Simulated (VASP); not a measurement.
# La2Sb with and without spin-orbit coupling, part 2 of 6

Aim: run bands, DOS and a relaxation of La2Sb twice, without and with spin-orbit coupling. All runs use PBEsol. The start is a cell from a database of measured crystal structures.

VASP 6.6.1, plane waves and PAW; the level of theory is named at each step.

Still holding for the runs below: The k-mesh is coarse for a metal.

So far. Step 2 (Reference run): The pressure is -1.60 GPa and the largest force 0.072 eV/Å, so the cell is not at a minimum at these settings.

### 3. Band structure (PBEsol)

Level of this step: PBEsol; plane waves and PAW (La, Sb) (VASP).

The mesh alone shows little of the dispersion and can miss band extrema, so KPOINTS_OPT adds a path through the symmetry points after the self-consistent cycle.

INCAR

```
SYSTEM = La2Sb
PREC = Accurate
ENCUT = 400
EDIFF = 1E-06
NELM = 100
ISMEAR = -1
SIGMA = 0.05
LREAL = .FALSE.
ALGO = Normal
GGA = PS
NBANDS = 43
LASPH = .TRUE.
LORBIT = 11
LWAVE = .FALSE.
LCHARG = .FALSE.
KPAR = 4
```

POSCAR

```
La2Sb
1.0
    0.0000000000     -4.6290000000      0.0000000000
   -4.6290000000      0.0000000000      0.0000000000
    2.3145000000     -2.3145000000     -9.0490000000
La Sb
4 2
Direct
    0.5000000000      0.0000000000      0.0000000000
    0.0000000000      0.5000000000      0.0000000000
    0.3203000000      0.6797000000      0.3594000000
    0.6797000000      0.3203000000      0.6406000000
    0.1377000000      0.8623000000      0.7246000000
    0.8623000000      0.1377000000      0.2754000000
```

KPOINTS

```
Automatic mesh
0
Gamma
6 6 6
0 0 0
```

KPOINTS_OPT

```
Line mode
16
Line-mode
Reciprocal
  0.00000000   0.00000000   0.00000000 GAMMA
 -0.50000000  -0.50000000   0.00000000 X

 -0.50000000  -0.50000000   0.00000000 X
 -0.46728980  -0.53271020   0.03271020 Y

 -0.46728980  -0.53271020   0.03271020 Y
  0.00000000  -0.53271020   0.26635510 S

  0.00000000  -0.53271020   0.26635510 S
  0.00000000   0.00000000   0.00000000 GAMMA

  0.00000000   0.00000000   0.00000000 GAMMA
  0.00000000   0.00000000  -0.50000000 Z

  0.00000000   0.00000000  -0.50000000 Z
  0.00000000  -0.46728980  -0.26635510 S1

  0.00000000  -0.46728980  -0.26635510 S1
  0.00000000  -0.50000000   0.00000000 N

  0.00000000  -0.50000000   0.00000000 N
 -0.50000000  -0.50000000  -0.25000000 P

 -0.50000000  -0.50000000  -0.25000000 P
 -0.46728980  -0.46728980  -0.50000000 Y1

 -0.46728980  -0.46728980  -0.50000000 Y1
  0.00000000   0.00000000  -0.50000000 Z

 -0.50000000  -0.50000000   0.00000000 X
 -0.50000000  -0.50000000  -0.25000000 P
```

PAW data sets: La and Sb (PBE family, release 64).

Started as:

```sh
> mpirun -np 4 vasp_std
```

Output:

```text
[banner, memory and clock lines left out]
running    4 mpi-ranks, on    1 nodes
 distrk:  each k-point on    1 cores,    4 groups
 distr:  one band on    1 cores,    1 groups

 POSCAR found type information on POSCAR LaSb
 POSCAR found :  2 types and       6 ions
 [... a notice as in an earlier step ...]

 LDA part: xc-table for (Slater+PW92), standard interpolation
 POSCAR, INCAR and KPOINTS ok, starting setup
 FFT: planning ... GRIDC
 FFT: planning ... GRID_SOFT
 FFT: planning ... GRID
 WAVECAR not read
 entering main loop
       N       E                     dE             d eps       ncg     rms          rms(c)
DAV:   1     0.631442980811E+03    0.63144E+03   -0.15202E+04  2580   0.132E+03
DAV:   2     0.853111956548E+02   -0.54613E+03   -0.52436E+03  3756   0.314E+02
DAV:   3    -0.236532606741E+02   -0.10896E+03   -0.10634E+03  3956   0.179E+02
DAV:   4    -0.351365473091E+02   -0.11483E+02   -0.11173E+02  4860   0.640E+01
DAV:   5    -0.371795070002E+02   -0.20430E+01   -0.19821E+01  5112   0.271E+01    0.821E+00
DAV:   6    -0.366087230422E+02    0.57078E+00   -0.38596E+01  5104   0.216E+01    0.516E+00
DAV:   7    -0.360873865653E+02    0.52134E+00   -0.84261E+00  4981   0.182E+01    0.303E+00
DAV:   8    -0.361593427505E+02   -0.71956E-01   -0.25742E+00  4920   0.653E+00    0.149E+00
DAV:   9    -0.360741018558E+02    0.85241E-01   -0.90315E-01  5128   0.428E+00    0.423E-01
DAV:  10    -0.360765386742E+02   -0.24368E-02   -0.53140E-02  4728   0.135E+00    0.169E-01
DAV:  11    -0.360770621041E+02   -0.52343E-03   -0.91593E-03  5144   0.517E-01    0.874E-02
DAV:  12    -0.360771714239E+02   -0.10932E-03   -0.19665E-03  5136   0.267E-01    0.511E-02
DAV:  13    -0.360772246004E+02   -0.53176E-04   -0.54976E-04  5152   0.130E-01    0.347E-02
DAV:  14    -0.360772593049E+02   -0.34705E-04   -0.31111E-04  4976   0.757E-02    0.157E-02
DAV:  15    -0.360772692829E+02   -0.99779E-05   -0.94129E-05  4784   0.517E-02    0.999E-03
DAV:  16    -0.360772767799E+02   -0.74971E-05   -0.81740E-05  4952   0.343E-02    0.304E-03
DAV:  17    -0.360772778101E+02   -0.10302E-05   -0.14083E-05  4184   0.217E-02    0.194E-03
DAV:  18    -0.360772784467E+02   -0.63654E-06   -0.50267E-06  3464   0.969E-03
   1 F= -.36077278E+02 E0= -.36042643E+02  d E =-.692707E-01
 Start KPOINTS_OPT (optional k-point list driver)
k-point batch [1-30\176]
       N       E                     dE             ncg
DAV:   1     0.114874115851E+05   -0.21425E+05     2580
DAV:   2    -0.411420334743E+04   -0.15602E+05     3628
DAV:   3    -0.794971477677E+04   -0.38355E+04     4012
DAV:   4    -0.834102427038E+04   -0.39131E+03     4761
DAV:   5    -0.839725335470E+04   -0.56229E+02     5152
DAV:   6    -0.840843507518E+04   -0.11182E+02     5000
DAV:   7    -0.841120843089E+04   -0.27734E+01     5160
DAV:   8    -0.841190357993E+04   -0.69515E+00     4992
DAV:   9    -0.841209509968E+04   -0.19152E+00     5160
DAV:  10    -0.841214705887E+04   -0.51959E-01     5008
DAV:  11    -0.841216166413E+04   -0.14605E-01     5160
DAV:  12    -0.841216553721E+04   -0.38731E-02     4600
DAV:  13    -0.841216658310E+04   -0.10459E-02     4184
DAV:  14    -0.841216685307E+04   -0.26997E-03     3768
DAV:  15    -0.841216692380E+04   -0.70736E-04     3720
DAV:  16    -0.841216694210E+04   -0.18300E-04     3696
DAV:  17    -0.841216694640E+04   -0.42997E-05     3352
DAV:  18    -0.841216694723E+04   -0.82494E-06     2952
[...]
k-point batch [151-176\176]
       N       E                     dE             ncg
DAV:   1     0.149387465105E+05   -0.18392E+05     2236
DAV:   2     0.144016627956E+04   -0.13499E+05     3116
DAV:   3    -0.195052280641E+04   -0.33907E+04     3492
DAV:   4    -0.229894691365E+04   -0.34842E+03     4137
DAV:   5    -0.234903881718E+04   -0.50092E+02     4472
DAV:   6    -0.235935889182E+04   -0.10320E+02     4376
DAV:   7    -0.236194764804E+04   -0.25888E+01     4472
DAV:   8    -0.236262509681E+04   -0.67745E+00     4360
DAV:   9    -0.236282024013E+04   -0.19514E+00     4472
DAV:  10    -0.236287514681E+04   -0.54907E-01     4368
DAV:  11    -0.236289106342E+04   -0.15917E-01     4472
DAV:  12    -0.236289544439E+04   -0.43810E-02     4056
DAV:  13    -0.236289667654E+04   -0.12321E-02     3608
DAV:  14    -0.236289701216E+04   -0.33563E-03     3328
DAV:  15    -0.236289710516E+04   -0.92996E-04     3112
DAV:  16    -0.236289713080E+04   -0.25640E-04     3008
DAV:  17    -0.236289713758E+04   -0.67749E-05     2792
DAV:  18    -0.236289713937E+04   -0.17902E-05     2600
DAV:  19    -0.236289713975E+04   -0.38187E-06     2392
```

It took 5.7 min on 4 MPI ranks of Intel Xeon Platinum 8559C (Emerald Rapids), shared host; peak memory 1.6 GiB; 23 min of CPU time.

OUTCAR, selected parts (step 3):

```text
The static configuration has the point symmetry D_4h.

 Found     30 irreducible k-points:

   k-points           NKPTS =     30   k-points in BZ     NKDIM =     30   number of bands    NBANDS=     43

   NELECT =      54.0000    total number of electrons

 E-fermi :   8.1852

 k-point     1 :       0.0000    0.0000    0.0000
  band No.  band energies     occupation
    ...
     25       7.0889      2.00000
     26       7.2960      2.00000
     27       7.5022      2.00000
     28       7.8630      1.99682
     29       8.1574      1.27092
     30       8.7823      0.00001
     31       8.7823      0.00001
     32       9.4950      0.00000
     33       9.6890      0.00000
     34       9.7027      0.00000
    ...

 k-point     2 :       0.1667    0.0000    0.0000
  band No.  band energies     occupation
    ...
     24       6.6066      2.00000
     25       6.7948      2.00000
     26       7.6809      1.99992
     27       7.7068      1.99986
     28       7.9712      1.97269
     29       8.4732      0.00628
     30       8.6458      0.00020
     31       8.8455      0.00000
     32       9.4281      0.00000
     33       9.7158      0.00000
    ...

  Total       -2.0835817     -2.0835817     -1.6427097      0.0000000      0.0000000      0.0000000
  in kB      -17.2165515    -17.2165515    -13.5736439      0.0000000      0.0000000      0.0000000
  external PRESSURE =     -16.0022490 kB  Pullay stress =       0.0000000 kB

 POSITION                                       TOTAL-FORCE (eV/Angst)
 -----------------------------------------------------------------------------------
      0.00000     -2.31450      0.00000        -0.000000      0.000000      0.000000
     -2.31450      0.00000      0.00000         0.000000     -0.000000      0.000000
     -2.31450     -2.31450     -3.25221        -0.000000      0.000000      0.072006
     -0.00000     -4.62900     -5.79679         0.000000     -0.000000     -0.072006
     -2.31450     -2.31450     -6.55691        -0.000000      0.000000     -0.057938
     -0.00000     -4.62900     -2.49209         0.000000     -0.000000      0.057938
 -----------------------------------------------------------------------------------
    total drift:                                0.000000     -0.000000     -0.000000

  FREE ENERGIE OF THE ION-ELECTRON SYSTEM (eV)
  ---------------------------------------------------
  free  energy   TOTEN  =       -36.0772784467 eV

  energy  without entropy=      -36.0080077517  energy(sigma->0) =      -36.04264310

 total charge
# of ion       s       p       d       f       tot
--------------------------------------------------
    1        2.056   5.551   0.978   0.132   8.716
    2        2.056   5.551   0.978   0.132   8.716
    3        2.030   5.621   0.735   0.085   8.471
    4        2.030   5.621   0.735   0.085   8.471
    5        1.113   1.378   0.021   0.000   2.512
    6        1.113   1.378   0.021   0.000   2.512
--------------------------------------------------
tot         10.398  25.099   3.468   0.435  39.400

[... 7 parts as in an earlier step ...]

[... 5 further parts left out ...]
```

Spin-orbit coupling is off here; with elements this heavy it splits and shifts levels by tenths of an eV or more. The cell is typed on its shortest vectors, so the axes of tensors and the coordinates of k-points follow the printed cell and not the standard setting.

Numbers from this step:

```
SCF cycles : 18
bands      : 43
pressure   : -1.600 GPa
```

Electronic bands along the path, in eV, zero at the Fermi level; # counts the bands kept:

| point | #8 | #9 | #10 | #11 | #12 | #13 | #14 | #15 |
| --- | --- | --- | --- | --- | --- | --- | --- | --- |
| Γ | -1.10 | -1.10 | -0.89 | -0.68 | -0.32 | -0.03 | 0.60 | 0.60 |
| 0.47 of the way | -1.84 | -1.01 | -0.40 | -0.25 | -0.23 | 0.72 | 1.21 | 1.38 |
| X | -1.69 | -1.24 | -0.31 | -0.09 | 0.12 | 0.24 | 1.09 | 1.49 |
| 0.47 of the way | -1.70 | -1.24 | -0.31 | -0.09 | 0.12 | 0.25 | 1.08 | 1.49 |
| Y | -1.73 | -1.22 | -0.31 | -0.08 | 0.10 | 0.28 | 1.04 | 1.47 |
| 0.47 of the way | -1.64 | -0.74 | -0.27 | 0.15 | 0.15 | 0.49 | 1.00 | 1.23 |
| S | -1.89 | -0.29 | -0.01 | 0.00 | 0.48 | 0.87 | 1.08 | 1.22 |
| 0.47 of the way | -1.72 | -1.12 | -0.29 | -0.01 | 0.11 | 0.14 | 0.86 | 0.95 |
| Γ | -1.10 | -1.10 | -0.89 | -0.68 | -0.32 | -0.03 | 0.60 | 0.60 |
| 0.47 of the way | -0.94 | -0.94 | -0.89 | -0.82 | -0.45 | 0.22 | 0.70 | 0.70 |
| Z | -0.92 | -0.89 | -0.77 | -0.77 | -0.45 | 0.52 | 0.97 | 0.97 |
| 0.47 of the way | -1.34 | -1.29 | -0.20 | -0.18 | 0.07 | 0.30 | 0.73 | 0.82 |
| S1 | -1.89 | -0.29 | -0.01 | 0.00 | 0.48 | 0.87 | 1.08 | 1.22 |
| 0.53 of the way | -1.91 | -0.19 | -0.03 | -0.02 | 0.46 | 0.75 | 1.07 | 1.21 |
| N | -1.92 | -0.14 | -0.04 | -0.02 | 0.46 | 0.66 | 1.02 | 1.33 |
| 0.47 of the way | -1.69 | -0.66 | -0.18 | -0.01 | 0.29 | 0.60 | 0.97 | 1.13 |
| P | -1.80 | -1.04 | -0.23 | -0.23 | 0.20 | 0.20 | 1.04 | 1.49 |
| 0.47 of the way | -1.73 | -1.12 | -0.29 | -0.15 | 0.15 | 0.24 | 1.06 | 1.48 |
| Y1 | -1.73 | -1.22 | -0.31 | -0.08 | 0.10 | 0.28 | 1.04 | 1.47 |
| 0.47 of the way | -1.78 | -0.89 | -0.29 | -0.28 | -0.05 | 0.61 | 1.05 | 1.23 |
| Z | -0.92 | -0.89 | -0.77 | -0.77 | -0.45 | 0.52 | 0.97 | 0.97 |
| jump to X | -1.69 | -1.24 | -0.31 | -0.09 | 0.12 | 0.24 | 1.09 | 1.49 |
| 0.47 of the way | -1.72 | -1.14 | -0.29 | -0.14 | 0.15 | 0.23 | 1.07 | 1.49 |
| P | -1.80 | -1.04 | -0.23 | -0.23 | 0.20 | 0.20 | 1.04 | 1.49 |

Of the projections kept (La, Sb), the largest for each band there; the rest of the weight can lie on other orbitals:

| point | #8 | #9 | #10 | #11 | #12 | #13 | #14 | #15 |
| --- | --- | --- | --- | --- | --- | --- | --- | --- |
| Γ | Sb 0.62 | Sb 0.62 | La 1.00 | La 0.96 | La 0.87 | La 0.95 | La 0.87 | La 0.87 |
| X | Sb 0.70 | La 0.95 | La 0.91 | La 0.98 | La 0.98 | La 1.00 | La 0.98 | La 0.99 |
| Y | Sb 0.69 | La 0.94 | La 0.92 | La 0.98 | La 0.98 | La 1.00 | La 0.98 | La 0.99 |
| S | Sb 0.57 | La 0.97 | La 0.97 | La 0.98 | La 0.98 | La 0.96 | La 0.94 | La 0.98 |
| Γ | Sb 0.62 | Sb 0.62 | La 1.00 | La 0.96 | La 0.87 | La 0.95 | La 0.87 | La 0.87 |
| Z | La 0.95 | La 1.00 | Sb 0.68 | Sb 0.68 | La 0.91 | La 0.95 | La 0.98 | La 0.98 |

Force by atom:

| atom | x (eV/Å) | y (eV/Å) | z (eV/Å) | size |
| --- | --- | --- | --- | --- |
| La1 | 0.0000 | 0.0000 | 0.0000 | 0.0000 |
| La2 | 0.0000 | 0.0000 | 0.0000 | 0.0000 |
| La3 | 0.0000 | 0.0000 | 0.0720 | 0.0720 |
| La4 | 0.0000 | 0.0000 | -0.0720 | 0.0720 |
| Sb5 | 0.0000 | 0.0000 | -0.0579 | 0.0579 |
| Sb6 | 0.0000 | 0.0000 | 0.0579 | 0.0579 |

There is no gap at this level.

[end of part 2 of 6]

[Lines on the potential files, build, host, timing and source positions are cut from VASP's logs without a mark.]

[Logs are printed without paths, hosts, clocks, repeated set-up lines and the standing remarks that a program may print on its own settings, such as how far it seeks lower states.]

[Hosts, paths, dates, database ids (printed as entryN), source tags and the programs' standing remarks are cut or masked in the printed files.]

[A measured line is paired with the nearest computed mode of its activity, which favours agreement.]

[In band tables of VASP the shares of atoms and orbitals are scaled to a sum of 1 inside the atoms' spheres.]
